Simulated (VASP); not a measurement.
# Li (Im-3m) in VASP: single point with PBE

Aim: the single point of Li with PBE.

Everything below comes from runs of VASP 6.6.1. Logs are shortened: lines on timing, memory, paths and dates and some standing lists are left out, and cuts for length are marked.

## 1. The structure

It takes space group Im-3m (No. 229, cubic). Conventional cell: a = 3.509 Å, b = 3.509 Å, c = 3.509 Å, α = 90.00°, β = 90.00°, γ = 90.00°. Li (site symmetry m-3m) is surrounded by 8 Li at 3.04 Å.

## 2. Single point, PBE

Contents of INCAR:

```
SYSTEM = Li
ALGO = Normal ; EDIFF = 1E-6
ENCUT = 520 ; GGA = PE
ISIF = 2 ; ISMEAR = 0
LASPH = .TRUE. ; LCHARG = .FALSE.
LREAL = .FALSE. ; LWAVE = .FALSE.
NBANDS = 8 ; NELM = 100
PREC = Accurate ; SIGMA = 0.05
```

Contents of KPOINTS:

```
k-points
0
G
  16 16 16
  0 0 0
```

Contents of POSCAR:

```
Li
1.0
   -1.7546500000      1.7546500000      1.7546500000
    1.7546500000     -1.7546500000      1.7546500000
    1.7546500000      1.7546500000     -1.7546500000
Li
1
Direct
    0.0000000000      0.0000000000      0.0000000000
```

Potentials or basis: VASP PAW PBE potentials, release 64 (Li_sv).

Started as:

```
> cat potpaw_PBE.64/Li_sv/POTCAR > POTCAR
> mpirun -np 1 vasp_std > vasp.out
```

OUTCAR:

```text
SYSTEM = Li
   EDIFF = 1E-6
   ENCUT = 520
   GGA = PE
   ISIF = 2
   ISMEAR = 0
   LASPH = .TRUE.
   LREAL = .FALSE.
   NELM = 100
   PREC = Accurate

 ion  position               nearest neighbor table
   1  0.000  0.000  0.000-

  LATTYP: Found a body centered cubic cell.
 ALAT       =     3.5093000000

  Lattice vectors:

 A1 = (  -1.7546500000,   1.7546500000,   1.7546500000)
 A2 = (   1.7546500000,  -1.7546500000,   1.7546500000)
 A3 = (   1.7546500000,   1.7546500000,  -1.7546500000)

Analysis of symmetry for initial positions (statically):
=====================================================================
 Subroutine PRICEL returns:
 Original cell was already a primitive cell.

 Routine SETGRP: Setting up the symmetry group for a
 body centered cubic supercell.

 Subroutine GETGRP returns: Found 48 space group operations
 (whereof 48 operations were pure point group operations)
 out of a pool of 48 trial point group operations.

The static configuration has the point symmetry O_h .

Analysis of symmetry for dynamics (positions and initial velocities):
=====================================================================
 Subroutine PRICEL returns:
 Original cell was already a primitive cell.

 Routine SETGRP: Setting up the symmetry group for a
 body centered cubic supercell.

 Subroutine GETGRP returns: Found 48 space group operations
 (whereof 48 operations were pure point group operations)
 out of a pool of 48 trial point group operations.

The dynamic configuration has the point symmetry O_h .

 Subroutine INISYM returns: Found 48 space group operations
 (whereof 48 operations are pure point group operations),
 and found     1 'primitive' translations

----------------------------------------------------------------------------------------

                                     Primitive cell

  volume of cell :      21.6088

  direct lattice vectors                    reciprocal lattice vectors
    -1.754650000  1.754650000  1.754650000     0.000000000  0.284957114  0.284957114
     1.754650000 -1.754650000  1.754650000     0.284957114  0.000000000  0.284957114
     1.754650000  1.754650000 -1.754650000     0.284957114  0.284957114  0.000000000

  length of vectors
     3.039142950  3.039142950  3.039142950     0.402990215  0.402990215  0.402990215

  position of ions in fractional coordinates (direct lattice)
     0.000000000  0.000000000  0.000000000

  ion indices of the primitive-cell ions
   primitive index   ion index
                 1           1

----------------------------------------------------------------------------------------

 KPOINTS: k-points

Automatic generation of k-mesh.
 Grid dimensions read from file:
 generate k-points for:   16   16   16

 Generating k-lattice:

  Cartesian coordinates                     Fractional coordinates (reciprocal lattice)
     0.000000000  0.017809820  0.017809820     0.062500000  0.000000000  0.000000000
     0.017809820  0.000000000  0.017809820     0.000000000  0.062500000  0.000000000
     0.017809820  0.017809820  0.000000000     0.000000000  0.000000000  0.062500000

  Length of vectors
     0.025186888  0.025186888  0.025186888

  Shift w.r.t. Gamma in fractional coordinates (k-lattice)
     0.000000000  0.000000000  0.000000000

 Subroutine IBZKPT returns following result:
 ===========================================

 Found    145 irreducible k-points:

 Following reciprocal coordinates:
            Coordinates               Weight
  0.000000  0.000000  0.000000      1.000000
  0.062500  0.000000  0.000000     12.000000
  0.125000  0.000000  0.000000     12.000000
  0.187500  0.000000  0.000000     12.000000
  0.250000  0.000000  0.000000     12.000000
  0.312500  0.000000  0.000000     12.000000
[... 16 lines left out ...]
  0.187500  0.187500  0.000000     24.000000
  0.250000  0.187500  0.000000     48.000000
 [... further k-points ...]
   k-points           NKPTS =    145   k-points in BZ     NKDIM =    145   number of bands    NBANDS=      8
   number of dos      NEDOS =    301   number of ions     NIONS =      1
   total plane-waves  NPLWV =  13824
   dimension x,y,z NGX =    24 NGY =   24 NGZ =   24
   dimension x,y,z NGXF=    48 NGYF=   48 NGZF=   48
   ions per type =               1
   NGX,Y,Z   is equivalent  to a cutoff of  13.13, 13.13, 13.13 a.u.
   NGXF,Y,Z  is equivalent  to a cutoff of  26.26, 26.26, 26.26 a.u.
 SYSTEM =  Li
   PREC   = accura    normal or accurate (medium, high low for compatibility)
   ISTART =      0    job   : 0-new  1-cont  2-samecut
   ICHARG =      2    charge: 1-file 2-atom 10-const
   ISPIN  =      1    spin polarized calculation?
   LNONCOLLINEAR =      F non collinear calculations
   LSORBIT =      F    spin-orbit coupling
   LASPH  =      T    aspherical Exc in radial PAW
   ENCUT  =  520.0 eV  38.22 Ry    6.18 a.u.   5.65  5.65  5.65*2*pi/ulx,y,z
   NELM   =    100;   NELMIN=  2; NELMDL= -5     # of ELM steps
   EDIFF  = 0.1E-05   stopping-criterion for ELM
   LREAL  =      F    real-space projection
[... 7 lines left out ...]
   TEBEG  =    0.0;   TEEND  =   0.0 temperature during run
   PSTRESS=    0.0 pullay stress
   NELECT =       3.0000    total number of electrons
   NUPDOWN=      -1.0000    fix difference up-down
   EMIN   =  10.00;   EMAX   =-10.00  energy-range for DOS
   EFERMI =   0.00;   METHOD = LEGACY
   ISMEAR =     0;   SIGMA  =   0.05  broadening in eV -4-tet -1-fermi 0-gaus
   EFERMI_NEDOS =   21; number of points for ismear=-14 and -15
   IALGO  =     38    algorithm
   IMIX   =      4    mixing-type and parameters
     AMIX     =   0.40;   BMIX     =  1.00
     AMIX_MAG =   1.60;   BMIX_MAG =  1.00
  volume/ion in A,a.u.               =      21.61       145.82
  Fermi-wavevector in a.u.,A,eV,Ry     =   0.847692  1.601906  9.776898  0.718582
  Thomas-Fermi vector in A             =   1.963238
   LORBIT       =      0    0 simple, 1 ext, 2 COOP (PROOUT), +10 PAW based schemes
   GGA     = PE    functional components
   LHFCALC =     F    Hartree Fock is set to
   AEXX    =    0.0000 exact exchange contribution
   IVDW    =     0    specifies the selected vdW correction
   LEPSILON=     F    determine dielectric tensor
   LRPA    =     F    only Hartree local field effects (RPA)
 non-spin polarized calculation
 Gauss-broadening in eV      SIGMA  =   0.05
  energy-cutoff  :      520.00
  volume of cell :       21.61
 maximum number of plane-waves:       603
   NGX = 11   NGY = 11   NGZ = 11

 number of electron       2.9999991 magnetization

 Free energy of the ion-electron system (eV)
  ---------------------------------------------------
  ext. energy  EPLUGINS =         0.00000000
  ---------------------------------------------------
  free energy    TOTEN  =        -1.90164442 eV

  energy without entropy =       -1.90071770  energy(sigma->0) =       -1.90118106

 E-fermi :   0.4434     XC(G=0):  -6.8903

 val. band max:        0.4181461248   @ k =   0.2500   0.2500   0.0000
 cond. band min:       0.4543018557   @ k =   0.3125   0.1875   0.0000
 fundamental gap:      0.0361557308
 Fermi energy:         0.4433617162

 k-point     1 :       0.0000    0.0000    0.0000
  band No.  band energies     occupation
      1     -46.1864      2.00000
      2      -3.0244      2.00000
      3      14.4013      0.00000
      4      14.4013      0.00000
      5      14.4013      0.00000
      6      19.0437      0.00000
      7      19.0439      0.00000
      8      19.0439      0.00000

 k-point     2 :       0.0625    0.0000    0.0000
  band No.  band energies     occupation
      1     -46.1858      2.00000
      2      -2.9520      2.00000
      3      13.9246      0.00000
      4      14.0457      0.00000
      5      14.2799      0.00000
      6      17.9378      0.00000
      7      18.1210      0.00000
      8      19.2888      0.00000

 k-point     3 :       0.1250    0.0000    0.0000
  band No.  band energies     occupation
      1     -46.1841      2.00000
      2      -2.7353      2.00000
      3      12.5347      0.00000
      4      13.2835      0.00000
      5      13.9354      0.00000
      6      16.9376      0.00000
      7      16.9420      0.00000
      8      18.9021      0.00000

 k-point     4 :       0.1875    0.0000    0.0000
  band No.  band energies     occupation
      1     -46.1817      2.00000
      2      -2.3742      2.00000
      3      10.6759      0.00000
      4      12.4662      0.00000
      5      13.4448      0.00000
      6      15.9136      0.00000
      7      16.5392      0.00000
      8      18.9415      0.00000

 k-point     5 :       0.2500    0.0000    0.0000
  band No.  band energies     occupation
      1     -46.1789      2.00000
      2      -1.8699      2.00000
      3       8.7665      0.00000
      4      11.7358      0.00000
      5      12.9205      0.00000
      6      15.0652      0.00000
      7      16.4334      0.00000
      8      19.3239      0.00000

 k-point     6 :       0.3125    0.0000    0.0000
  band No.  band energies     occupation
      1     -46.1760      2.00000
      2      -1.2294      2.00000
      3       6.9729      0.00000
      4      11.1441      0.00000
      5      12.4516      0.00000
      6      14.4031      0.00000
      7      16.4806      0.00000
      8      19.9643      0.00000

 k-point     7 :       0.3750    0.0000    0.0000
  band No.  band energies     occupation
      1     -46.1735      2.00000
      2      -0.4769      2.00000
      3       5.3756      0.00000
      4      10.7125      0.00000
      5      12.0908      0.00000
      6      13.9293      0.00000
      7      16.6009      0.00000
      8      20.7840      0.00000

 k-point     8 :       0.4375    0.0000    0.0000
  band No.  band energies     occupation
      1     -46.1719      2.00000
      2       0.2947      1.99997
      3       4.0911      0.00000
      4      10.4507      0.00000
      5      11.8658      0.00000
      6      13.6449      0.00000
      7      16.7201      0.00000
      8      21.6429      0.00000

 k-point     9 :       0.5000    0.0000    0.0000
  band No.  band energies     occupation
      1     -46.1714      2.00000
      2       0.7104      0.00000
      3       3.5030      0.00000
      4      10.3630      0.00000
      5      11.7895      0.00000
      6      13.5500      0.00000
      7      16.7678      0.00000
      8      22.1011      0.00000

 k-point    10 :       0.0625    0.0625    0.0000
  band No.  band energies     occupation
      1     -46.1847      2.00000
      2      -2.8076      2.00000
      3      13.1966      0.00000
      4      13.3454      0.00000
      5      13.9001      0.00000
      6      17.1397      0.00000
      7      17.3862      0.00000
      8      18.9793      0.00000
[... 78 lines left out ...]
 k-point    18 :       0.1875    0.1250    0.0000
  band No.  band energies     occupation
      1     -46.1778      2.00000
      2      -1.6509      2.00000
      3       8.8074      0.00000
      4      10.2262      0.00000
      5      12.0423      0.00000
      6      16.4608      0.00000
      7      16.8045      0.00000
      8      19.5487      0.00000

 k-point    19 :       0.2500    0.1250    0.0000
  band No.  band energies     occupation
      1     -46.1751      2.00000
      2      -1.0065      2.00000
      3       7.0503      0.00000
      4       9.6455      0.00000
      5      11.5328      0.00000
      6      16.2844      0.00000
      7      16.9099      0.00000
      8      20.0719      0.00000

 k-point    20 :       0.3125    0.1250    0.0000
  band No.  band energies     occupation
      1     -46.1728      2.00000
      2      -0.2445      2.00000
      3       5.4619      0.00000
      4       9.2302      0.00000
      5      11.1515      0.00000
      6      16.0451      0.00000
      7      17.1607      0.00000
      8      20.7031      0.00000

 k-point    21 :       0.3750    0.1250    0.0000
  band No.  band energies     occupation
      1     -46.1713      2.00000
      2       0.5495      0.00269
      3       4.1632      0.00000
      4       8.9794      0.00000
      5      10.9168      0.00000
      6      15.8715      0.00000
      7      17.4068      0.00000
      8      21.3956      0.00000

 k-point    22 :       0.4375    0.1250    0.0000
  band No.  band energies     occupation
      1     -46.1708      2.00000
      2       0.9919      0.00000
      3       3.5513      0.00000
      4       8.8956      0.00000
      5      10.8376      0.00000
      6      15.8097      0.00000
      7      17.5113      0.00000
      8      22.1115      0.00000

 k-point    23 :       0.1875    0.1875    0.0000
  band No.  band energies     occupation
      1     -46.1753      2.00000
      2      -1.0730      2.00000
      3       7.6560      0.00000
      4       8.9651      0.00000
      5      11.5347      0.00000
      6      16.6334      0.00000
      7      17.2055      0.00000
      8      20.2092      0.00000

 k-point    24 :       0.2500    0.1875    0.0000
  band No.  band energies     occupation
      1     -46.1731      2.00000
      2      -0.3599      2.00000
      3       6.2031      0.00000
      4       8.2575      0.00000
      5      11.1390      0.00000
      6      16.7774      0.00000
      7      17.5292      0.00000
      8      20.8725      0.00000

 [... further k-points ...]
[... 5 lines left out ...]
  --------------------------------------------------------------------------------------
  -------------------------------------------------------------------------------------
  Total       -0.1157573     -0.1157573     -0.1157573     -0.0000000      0.0000000      0.0000000
  in kB       -8.5827734     -8.5827734     -8.5827734     -0.0000000      0.0000000      0.0000000
  external PRESSURE =      -8.5827734 kB  Pullay stress =       0.0000000 kB

 VOLUME and BASIS-vectors are now :
 -----------------------------------------------------------------------------
  energy-cutoff  :      520.00
  volume of cell :       21.61
      direct lattice vectors                 reciprocal lattice vectors
    -1.754650000  1.754650000  1.754650000     0.000000000  0.284957114  0.284957114
     1.754650000 -1.754650000  1.754650000     0.284957114  0.000000000  0.284957114
     1.754650000  1.754650000 -1.754650000     0.284957114  0.284957114  0.000000000

 POSITION                                       TOTAL-FORCE (eV/Angst)
 -----------------------------------------------------------------------------------
      0.00000      0.00000      0.00000        -0.000000      0.000000      0.000000
 -----------------------------------------------------------------------------------
    total drift:                                0.000000      0.000000     -0.000000

  FREE ENERGIE OF THE ION-ELECTRON SYSTEM (eV)
  ---------------------------------------------------
  free  energy   TOTEN  =        -1.9016444211 eV

  energy  without entropy=       -1.9007176970  energy(sigma->0) =       -1.90118106
```

It took 5.9 s on 1 thread of Intel Xeon Platinum 8375C at 2.90GHz (Ice Lake), shared host; peak memory 0.14 GiB.

Results:

```
Free energy            : -1.9016 eV
Band gap on the k mesh : none (metal or under the smearing width)
```

Caveat: the cutoff is under 1.25 times the usual one of these potentials, so pressure, stress and relaxed cells hold a basis-set (Pulay) error.
